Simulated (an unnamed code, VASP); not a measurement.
# Cross-check of Sn2SeS between VASP and the unnamed code, part 2 of 2

Aim: how closely do two programs agree when they are given the same cell, functional and k mesh? Of the first pair: The structure shown is the start of the unnamed-code relaxation below; VASP solves that cell, so the two are compared at the walk's first step.

VASP 6.6.1 and the unnamed code.

So far: Set-up; the unnamed code: relaxation, PBE; VASP: single point, PBE, start cell, pair 1.

## Step 3: VASP: single point, PBE, start cell, pair 1 (continued)

Level of this step: PBE; plane waves and PAW (Sn_d, Se, S) (VASP).

Numbers of over 12 decimals in the logs are rounded to 6 here.

Parts of OUTCAR (step 3):

```text
ion  position               nearest neighbor table
   1  0.000  0.000  0.368-   4 2.70   3 2.74   3 2.74
   2  0.500  0.500  0.267-   3 2.70   4 2.74   4 2.74
   3  0.599  0.500  0.356-   2 2.70   1 2.74   1 2.74
   4  0.099  0.000  0.278-   1 2.70   2 2.74   2 2.74

  LATTYP: Found a simple orthorhombic cell.
 ALAT       =     4.0972960000
 B/A-ratio  =     1.0870327650
 C/A-ratio  =     7.2761984977

 Subroutine GETGRP returns: Found  2 space group operations
 (whereof  2 operations were pure point group operations)

The static configuration has the point symmetry C_1h.

 Found     16 irreducible k-points:

   k-points           NKPTS =     16   k-points in BZ     NKDIM =     16   number of bands    NBANDS=     26

   dimension x,y,z NGX =    30 NGY =   28 NGZ =  196
   dimension x,y,z NGXF=    60 NGYF=   56 NGZF=  392

   ENCUT  =  400.0 eV  29.40 Ry    5.42 a.u.   7.26  6.68 48.62*2*pi/ulx,y,z

   NELECT =      40.0000    total number of electrons

 k-points in reciprocal lattice and weights: Automatic mesh
   0.00000000  0.00000000  0.00000000       0.024
   0.16666667  0.00000000  0.00000000       0.048
   0.33333333  0.00000000  0.00000000       0.048
   0.50000000  0.00000000  0.00000000       0.024
   0.00000000  0.14285714  0.00000000       0.048
   0.16666667  0.14285714  0.00000000       0.095
   0.33333333  0.14285714  0.00000000       0.095
   0.50000000  0.14285714  0.00000000       0.048
   0.00000000  0.28571429  0.00000000       0.048
[...]
0.33333333  0.42857143  0.00000000       0.095
   0.50000000  0.42857143  0.00000000       0.048

 dipolmoment           0.000000      0.000000     -0.015924 electrons x Angstroem

 average (electrostatic) potential at core
       1-109.3098       2-109.2879       3 -60.5044       4 -93.5645

 E-fermi :  -1.9851

 k-point     1 :       0.0000    0.0000    0.0000
  band No.  band energies     occupation
    ...
     16      -5.6001      2.00000
     17      -5.4600      2.00000
     18      -4.2808      2.00000
     19      -4.2294      2.00000
     20      -2.7339      2.00000
     21      -1.2171      0.00000
     22       0.4562      0.00000
     23       0.9133      0.00000
     24       1.1608      0.00000
     25       1.8084      0.00000
    ...

 k-point     2 :       0.1667    0.0000    0.0000
  band No.  band energies     occupation
    ...
     16      -5.3090      2.00000
     17      -5.2230      2.00000
     18      -4.2274      2.00000
     19      -3.6680      2.00000
     20      -2.9972      2.00000
     21      -0.9602      0.00000
     22       0.1763      0.00000
     23       0.5745      0.00000
     24       1.2378      0.00000
     25       1.3103      0.00000
    ...

 k-point     3 :       0.3333    0.0000    0.0000
  band No.  band energies     occupation
    ...
     16      -4.9071      2.00000
     17      -4.6104      2.00000
     18      -4.1932      2.00000
     19      -3.4495      2.00000
     20      -2.7593      2.00000
     21      -0.9824      0.00000
     22      -0.3127      0.00000
     23       0.2072      0.00000
     24       0.4807      0.00000
     25       1.2962      0.00000
    ...

  Total        0.6681808      0.7191697     -0.5243611      0.0000000      0.0000000      0.4586475
  in kB        1.9677293      2.1178869     -1.5441941      0.0000000      0.0000000      1.3506736
  external PRESSURE =       0.8471407 kB  Pullay stress =       0.0000000 kB

  energy-cutoff  :      400.00
  volume of cell :      544.05
      direct lattice vectors                 reciprocal lattice vectors
     4.453895000  0.000000000  0.000000000     0.224522581  0.000000000  0.000000000
     0.000000000  4.097296000  0.000000000     0.000000000  0.244063402  0.000000000
     0.000000000  0.000000000 29.812739000     0.000000000  0.000000000  0.033542708

 POSITION                                       TOTAL-FORCE (eV/Angst)
 -----------------------------------------------------------------------------------
      0.00000      0.00000     10.96591         0.524066      0.000000     -0.393529
      2.22695      2.04865      7.95954        -0.181431      0.000000     -0.158912
      2.66833      2.04865     10.62291        -0.430741      0.000000      0.217848
      0.44138      0.00000      8.30253         0.088106      0.000000      0.334594
 -----------------------------------------------------------------------------------
    total drift:                                0.000109      0.000000     -0.000530

  FREE ENERGIE OF THE ION-ELECTRON SYSTEM (eV)
  ---------------------------------------------------
  free  energy   TOTEN  =       -16.8046529003 eV

  energy  without entropy=      -16.8046528400  energy(sigma->0) =      -16.80465287

 vacuum level on the upper side and lower side of the slab         1.806         1.964

 total charge
# of ion       s       p       d       tot
------------------------------------------
    1        1.351   0.758   9.990  12.100
    2        1.363   0.714   9.986  12.063
    3        1.468   2.357   0.025   3.850
    4        1.351   2.322   0.000   3.674
--------------------------------------------------
tot          5.534   6.152  20.001  31.686

[... 3 further parts left out ...]
```

## Step 4: Comparison

Known differences besides the potentials themselves: the unnamed code cuts the interaction across the vacuum, VASP repeats the sheet with a dipole correction (LDIPOL); the data sets hold 50 valence electrons in the unnamed code (on its default PAW (the set named soft_2) files) and 40 in VASP; the cutoff is 420 eV in the unnamed code and 400 eV in VASP. Total energies have different zeros and are not compared.

Forces (eV/Å; atoms numbered as in POSCAR):

```
atom        unnamed x, y, z           VASP x, y, z
 Sn1   0.508, 0.000, -0.398   0.524, 0.000, -0.394
 Sn2  -0.184, 0.000, -0.149  -0.181, 0.000, -0.159
 Se3   -0.418, 0.000, 0.210   -0.431, 0.000, 0.218
  S4    0.094, 0.000, 0.338    0.088, 0.000, 0.335
```

The forces differ by 7.3 meV/Å r.m.s., which is 2.8 % of the r.m.s. force of 0.265 eV/Å (both taken over all components). Where the cell holds vacuum, a pressure given here is an average over it and none of the material.

## Step 5: unnamed code: relaxation, PBE

This run makes the geometry at which the two programs are then compared.

The structure compared here is the end of the unnamed-code relaxation.

This is the run of step 2 again, met here at its other cell.

## Step 6: VASP: single point, PBE, relaxed cell, pair 2

The same cell, functional, mesh and smearing now go to VASP, with its own data sets.

Input file INCAR:

```
SYSTEM = Sn2SeS
PREC = Accurate
ENCUT = 400
EDIFF = 1E-06
NELM = 120
ISMEAR = -1
SIGMA = 0.05
LREAL = .FALSE.
ALGO = Normal
GGA = PE
NBANDS = 26
LORBIT = 11
LWAVE = .FALSE.
LCHARG = .FALSE.
ISIF = 2
LDIPOL = .TRUE.
IDIPOL = 3
DIPOL = 0.5 0.5 0.317
LVHAR = .TRUE.
LASPH = .TRUE.
GGA_COMPAT = .FALSE.
EFERMI = MIDGAP
NELMDL = -8
KPAR = 2
```

Input file POSCAR:

```
Sn2SeS
1.0
    4.4133488213      0.0000000000      0.0000000000
    0.0000000000      4.1818810384      0.0000000000
    0.0000000000      0.0000000000     29.8127387099
Sn Se S
2 1 1
Direct
    0.0299105333      0.0000000000      0.3633517484
    0.4930804000      0.5000000000      0.2695098318
    0.5841014977      0.5000000000      0.3598982699
    0.0911075691      0.0000000000      0.2768611790
```

Input file KPOINTS:

```
Automatic mesh
0
Gamma
6 7 1
0 0 0
```

PAW data sets: Sn_d, Se and S (PBE family, release 64).

Command:

```bash
$ mpirun -np 2 vasp_std
```

The program printed:

```text
[... set-up lines as in an earlier step ...]
 entering main loop
       N       E                     dE             d eps       ncg     rms          rms(c)
DAV:   1     0.253095090960E+03    0.25310E+03   -0.15369E+04  1104   0.978E+02
DAV:   2     0.151843684057E+02   -0.23791E+03   -0.23469E+03  1012   0.248E+02
DAV:   3    -0.163796550426E+02   -0.31564E+02   -0.31409E+02  1042   0.103E+02
DAV:   4    -0.175527172239E+02   -0.11731E+01   -0.11683E+01  1004   0.237E+01
[...]
DAV:  25    -0.168825100494E+02   -0.53650E-05   -0.16810E-07   710   0.112E-03    0.261E-04
DAV:  26    -0.168825117435E+02   -0.16940E-05   -0.25863E-08   772   0.549E-04    0.164E-04
DAV:  27    -0.168825124157E+02   -0.67225E-06   -0.80421E-09   654   0.317E-04
   1 F= -.16882512E+02 E0= -.16882512E+02  d E =-.294696E-06
```

OUTCAR, selected parts (step 6):

```text
  Total       -0.0558352     -0.0492307      0.0138352      0.0000000      0.0000000      0.0160668
  in kB       -0.1625835     -0.1433524      0.0402861      0.0000000      0.0000000      0.0467841
  external PRESSURE =      -0.0885499 kB  Pullay stress =       0.0000000 kB

 POSITION                                       TOTAL-FORCE (eV/Angst)
 -----------------------------------------------------------------------------------
      0.13201      0.00000     10.83251         0.013368      0.000000      0.007230
      2.17614      2.09094      8.03483         0.001644      0.000000     -0.016694
      2.57784      2.09094     10.72955        -0.007813      0.000000      0.012229
      0.40209      0.00000      8.25399        -0.007199      0.000000     -0.002765
 -----------------------------------------------------------------------------------
    total drift:                               -0.002943      0.000000      0.001187

  FREE ENERGIE OF THE ION-ELECTRON SYSTEM (eV)
  ---------------------------------------------------
  free  energy   TOTEN  =       -16.8825124157 eV

  energy  without entropy=      -16.8825121210  energy(sigma->0) =      -16.88251227

[... 1 part as in an earlier step ...]

[... 2 further parts left out ...]
[key lines of the parts left out:]
E-fermi :  -2.0821
```

## Step 7: Comparison

What differs besides the data sets and the points named for the pairs above, as far as they apply: the data sets hold 50 valence electrons in the unnamed code (on its default PAW (the set named soft_2) files) and 40 in VASP. Total energies have different zeros and are not compared.

Compared:

```
              quantity  unnamed  VASP  difference
gap on the k mesh (eV)   1.301  1.299      +0.001
```

The largest component of a force difference here is 11 meV/Å. A gap on the mesh is an upper bound, since the band edges may lie between its points. Where the cell holds vacuum, a pressure given here is an average over it and none of the material.

## Step 8: Outcome

| Quantity | Value |
| --- | --- |
| r.m.s. force difference (single point, PBE, start cell, pair 1) | 2.8 % of the r.m.s. force |
| difference in gap on the k mesh (single point, PBE, relaxed cell, pair 2) | 0.0015 eV |

The r.m.s. force difference is 2.8 % of the r.m.s. force (single point, PBE, start cell, pair 1), within the 3 % picked in this series as the mark of a large difference. The data sets hold unlike numbers of valence electrons (50 in the unnamed code and 40 in VASP), so part of the differences may come from the potentials. How closely two codes agree says nothing of how well the functional describes the real material.

[Lines on the potential files, build, host, timing and source positions are cut from VASP's logs without a mark.]

[Logs are printed without paths, hosts, clocks, repeated set-up lines and the standing remarks that a program may print on its own settings, such as how far it seeks lower states.]

[Hosts, paths, dates, database ids (printed as entryN), source tags and the programs' standing remarks are cut or masked in the printed files.]

[VASP runs that did not converge can be left out without a line of their own.]
